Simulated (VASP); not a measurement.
# SrIrO3 (Pm-3m) in VASP: further runs, part 2 of 2

VASP 6.6.1. Earlier steps stand in the parts before.

## (4) Single point, PBEsol

The input, INCAR:

```
SYSTEM = SrIrO3
PREC = Accurate ; ENCUT = 600
EDIFF = 1E-6 ; ISMEAR = 0
SIGMA = 0.05 ; LREAL = .False.
LASPH = .True. ; NELM = 120
ALGO = Normal ; ISIF = 2
LWAVE = .False. ; LCHARG = .False.
GGA = PS ; NBANDS = 30
GGA_COMPAT = .False.
```

The input, KPOINTS:

```
Automatic mesh
0
Gamma
  6 6 6
  0 0 0
```

The input, POSCAR:

```
SrIrO3
1.0
    4.0764610055      0.0000000000      0.0000000000
    0.0000000000      4.0764610055      0.0000000000
    0.0000000000      0.0000000000      4.0764610055
Sr Ir O
1 1 3
Direct
    0.0000000000      0.0000000000      0.0000000000
    0.5000000000      0.5000000000      0.5000000000
    0.5000000000      0.5000000000      0.0000000000
    0.5000000000      0.0000000000      0.5000000000
    0.0000000000      0.5000000000      0.5000000000
```

On the command line:

```bash
$ cat potpaw_PBE.64/Sr_sv/POTCAR potpaw_PBE.64/Ir_sv_GW/POTCAR potpaw_PBE.64/O/POTCAR > POTCAR
$ mpirun -np 1 vasp_std > vasp.out
```

Wall time 22 s (1 thread of Intel Xeon 6975P-C (Granite Rapids), shared host); peak memory 0.24 GiB.

Results (log left out):

* Free energy: -35.3856 eV
* Pressure: -15.7 GPa

Levels at points of the mesh, in eV from the Fermi level:
| k point | band 21 | band 22 | band 23 | band 24 | band 25 | band 26 |
| --- | --- | --- | --- | --- | --- | --- |
| (0.00, 0.00, 0.00) | -2.41 | -2.41 | -2.41 | -0.51 | -0.51 | 3.00 |
| (0.50, 0.00, 0.00) | -2.71 | -0.50 | -0.04 | -0.04 | 1.94 | 5.23 |
| (0.50, 0.50, 0.00) | -0.11 | -0.11 | 0.27 | 0.56 | 5.34 | 5.74 |
| (0.50, 0.50, 0.50) | 0.54 | 0.54 | 0.54 | 4.79 | 4.79 | 4.79 |

Caveat: the PAW data sets were made with another functional, which shifts forces and pressure a little; spin-orbit coupling is left out, which moves the levels of the heavy elements; an odd number of electrons without spin polarisation forces a metal; a magnetic or distorted state may lie lower.

## (5) Single point, PBEsol

This run uses another cell than the first one, of 13.29 Å³/atom, 0.981 times its volume.

The input, INCAR:

```
PREC     = Accurate       # precision mode
ENCUT    = 600            # plane-wave cutoff, eV
EDIFF    = 1E-6           # SCF threshold, eV
ISMEAR   = 0              # smearing method
SIGMA    = 0.05           # smearing width, eV
LREAL    = False          # projectors in reciprocal space
LASPH    = True           # aspherical terms in the spheres
NELM     = 120            # most SCF steps
ALGO     = Normal         # electronic algorithm
ISIF     = 2              # what is computed and relaxed
LWAVE    = False          # write WAVECAR
LCHARG   = True           # write CHGCAR
GGA      = PS             # functional
LELF     = True           # ELF
LVHAR    = True         
NBANDS   = 30             # bands
GGA_COMPAT= False
```

The input, KPOINTS:

```
Automatic mesh
0
Gamma
  6 6 6
```

POSCAR, as its differences from that of step 4:

```diff
@@ -2,5 +2,5 @@
 1.0
-    4.0764610055      0.0000000000      0.0000000000
-    0.0000000000      4.0764610055      0.0000000000
-    0.0000000000      0.0000000000      4.0764610055
+    4.0506599281      0.0000000000      0.0000000000
+    0.0000000000      4.0506599281      0.0000000000
+    0.0000000000      0.0000000000      4.0506599281
 Sr Ir O
```

On the command line:

```bash
$ cat potpaw_PBE.64/Sr_sv/POTCAR potpaw_PBE.64/Ir_sv_GW/POTCAR potpaw_PBE.64/O/POTCAR > POTCAR
$ mpirun -np 1 vasp_std > vasp.out
```

Run time: 17 s. Hardware: 1 thread of Intel Xeon 6975P-C (Granite Rapids), shared host; peak memory 0.21 GiB.

It converged, with:

```yaml
Free_energy: -35.4986 eV
Pressure: -13.4 GPa
```

Levels at points of the mesh, in eV from the Fermi level:
| k point | band 19 | band 20 | band 21 | band 22 | band 23 | band 24 | band 25 | band 26 | band 27 | band 28 |
| --- | --- | --- | --- | --- | --- | --- | --- | --- | --- | --- |
| (0.00, 0.00, 0.00) | -2.79 | -2.79 | -2.49 | -2.49 | -2.49 | -0.47 | -0.47 | 3.09 | 3.70 | 3.70 |
| (0.50, 0.00, 0.00) | -3.00 | -2.81 | -2.81 | -0.46 | -0.04 | -0.04 | 2.05 | 5.26 | 5.33 | 6.11 |
| (0.50, 0.50, 0.00) | -3.26 | -1.82 | -0.11 | -0.11 | 0.28 | 0.64 | 5.49 | 5.76 | 6.21 | 7.40 |
| (0.50, 0.50, 0.50) | -1.75 | -1.75 | 0.56 | 0.56 | 0.56 | 4.78 | 4.78 | 4.78 | 5.49 | 5.49 |

Caveat: the PAW data sets were made with another functional, which shifts forces and pressure a little; spin-orbit coupling is left out, which moves the levels of the heavy elements; an odd number of electrons without spin polarisation forces a metal; a magnetic or distorted state may lie lower.

## (6) Single point, PBEsol

This run uses another cell than the first one, of 13.04 Å³/atom, 0.962 times its volume.

The input, INCAR:

```
SYSTEM = SrIrO3
PREC = Accurate
ENCUT = 600
EDIFF = 1E-6
ISMEAR = 0
SIGMA = 0.05
LREAL = .False.
LASPH = .True.
NELM = 120
ALGO = Normal
ISIF = 2
LWAVE = .False.
LCHARG = .False.
GGA = PS
NBANDS = 30
GGA_COMPAT = .False.
```

The input, KPOINTS:

```
Automatic mesh
0
Gamma
  6 6 6
  0 0 0
```

POSCAR, as its differences from that of step 5:

```diff
@@ -2,5 +2,5 @@
 1.0
-    4.0506599281      0.0000000000      0.0000000000
-    0.0000000000      4.0506599281      0.0000000000
-    0.0000000000      0.0000000000      4.0506599281
+    4.0245259107      0.0000000000      0.0000000000
+    0.0000000000      4.0245259107      0.0000000000
+    0.0000000000      0.0000000000      4.0245259107
 Sr Ir O
```

Potentials or basis: VASP PAW PBE potentials, release 64 (Sr_sv, Ir_sv_GW, O).

On the command line:

```bash
$ cat potpaw_PBE.64/Sr_sv/POTCAR potpaw_PBE.64/Ir_sv_GW/POTCAR potpaw_PBE.64/O/POTCAR > POTCAR
$ mpirun -np 1 vasp_std > vasp.out
```

It took 18 s on 1 thread of Intel Xeon 6975P-C (Granite Rapids), shared host; peak memory 0.22 GiB.

It converged, with:

- Free energy: -35.5913 eV
- Pressure: -10.8 GPa

Levels at points of the mesh, in eV from the Fermi level:
| k point | band 21 | band 22 | band 23 | band 24 | band 25 | band 26 |
| --- | --- | --- | --- | --- | --- | --- |
| (0.00, 0.00, 0.00) | -2.57 | -2.57 | -2.57 | -0.42 | -0.42 | 3.19 |
| (0.50, 0.00, 0.00) | -2.90 | -0.42 | -0.04 | -0.04 | 2.17 | 5.28 |
| (0.50, 0.50, 0.00) | -0.12 | -0.12 | 0.29 | 0.72 | 5.65 | 5.77 |
| (0.50, 0.50, 0.50) | 0.59 | 0.59 | 0.59 | 4.78 | 4.78 | 4.78 |

Caveat: the PAW data sets were made with another functional, which shifts forces and pressure a little; spin-orbit coupling is left out, which moves the levels of the heavy elements; an odd number of electrons without spin polarisation forces a metal; a magnetic or distorted state may lie lower.

## (7) Single point, PBEsol

This run uses another cell than the first one, of 12.78 Å³/atom, 0.943 times its volume.

The input, INCAR:

```
SYSTEM = SrIrO3
PREC     = Accurate       ! precision mode
ENCUT    = 600            ! plane-wave cutoff, eV
EDIFF    = 1E-6           ! SCF threshold, eV
ISMEAR   = 0              ! smearing method
SIGMA    = 0.05           ! smearing width, eV
LREAL    = .FALSE.        ! projectors in reciprocal space
LASPH    = .TRUE.         ! aspherical terms in the spheres
NELM     = 120            ! most SCF steps
ALGO     = Normal         ! electronic algorithm
ISIF     = 2              ! what is computed and relaxed
LWAVE    = .FALSE.        ! write WAVECAR
LCHARG   = .FALSE.        ! write CHGCAR
GGA      = PS             ! functional
NBANDS   = 30             ! bands
GGA_COMPAT= .FALSE.
```

The input, KPOINTS:

```
regular mesh
0
G
  6 6 6
  0 0 0
```

POSCAR, as its differences from that of step 6:

```diff
@@ -2,5 +2,5 @@
 1.0
-    4.0245259107      0.0000000000      0.0000000000
-    0.0000000000      4.0245259107      0.0000000000
-    0.0000000000      0.0000000000      4.0245259107
+    3.9980480000      0.0000000000      0.0000000000
+    0.0000000000      3.9980480000      0.0000000000
+    0.0000000000      0.0000000000      3.9980480000
 Sr Ir O
```

On the command line:

```bash
$ cat potpaw_PBE.64/Sr_sv/POTCAR potpaw_PBE.64/Ir_sv_GW/POTCAR potpaw_PBE.64/O/POTCAR > POTCAR
$ mpirun -np 1 vasp_std > vasp.out
```

Wall time 23 s (1 thread of Intel Xeon 6975P-C (Granite Rapids), shared host); peak memory 0.2 GiB.

The run converged. Its results:

```yaml
Free_energy: -35.6611 eV
Pressure: -7.7 GPa
```

Levels at points of the mesh, in eV from the Fermi level:
| k point | band 20 | band 21 | band 22 | band 23 | band 24 | band 25 | band 26 | band 27 |
| --- | --- | --- | --- | --- | --- | --- | --- | --- |
| (0.00, 0.00, 0.00) | -3.01 | -2.66 | -2.66 | -2.66 | -0.37 | -0.37 | 3.30 | 3.58 |
| (0.50, 0.00, 0.00) | -3.01 | -3.01 | -0.36 | -0.05 | -0.05 | 2.29 | 5.30 | 5.31 |
| (0.50, 0.50, 0.00) | -1.98 | -0.12 | -0.12 | 0.30 | 0.81 | 5.79 | 5.82 | 6.24 |
| (0.50, 0.50, 0.50) | -1.91 | 0.61 | 0.61 | 0.61 | 4.77 | 4.77 | 4.77 | 5.82 |

Caveat: the PAW data sets were made with another functional, which shifts forces and pressure a little; spin-orbit coupling is left out, which moves the levels of the heavy elements; an odd number of electrons without spin polarisation forces a metal; a magnetic or distorted state may lie lower.

## (8) Overview

```csv
potentials or basis,cell,cutoff (eV),second run,gap on the mesh (eV),pressure (GPa)
"VASP PAW PBE potentials, release 64 (Sr_sv, Ir, O)","a = 4.076 Å, 5 atoms",520,-,none,-14.3
"VASP PAW PBE potentials, release 64 (Sr_sv, Ir_sv_GW, O)","a = 3.971 Å, 5 atoms",600,valence_matched,none,-4.3
"VASP PAW PBE potentials, release 64 (Sr_sv, Ir_sv_GW, O)","a = 4.076 Å, 5 atoms",600,valence_matched,none,-15.7
"VASP PAW PBE potentials, release 64 (Sr_sv, Ir_sv_GW, O)","a = 4.051 Å, 5 atoms",600,valence_matched,none,-13.4
"VASP PAW PBE potentials, release 64 (Sr_sv, Ir_sv_GW, O)","a = 4.025 Å, 5 atoms",600,valence_matched,none,-10.8
"VASP PAW PBE potentials, release 64 (Sr_sv, Ir_sv_GW, O)","a = 3.998 Å, 5 atoms",600,valence_matched,none,-7.7
```

Alike in all rows: task single point; level PBEsol; no spin polarisation; k mesh 6 × 6 × 6; smearing gaussian 0.05 eV.

Caveats: the PAW data sets were made with another functional, which shifts forces and pressure a little; spin-orbit coupling is left out, which moves the levels of the heavy elements; an odd number of electrons without spin polarisation forces a metal; a magnetic or distorted state may lie lower.

Absolute energies hang on the potentials; compare differences alone.
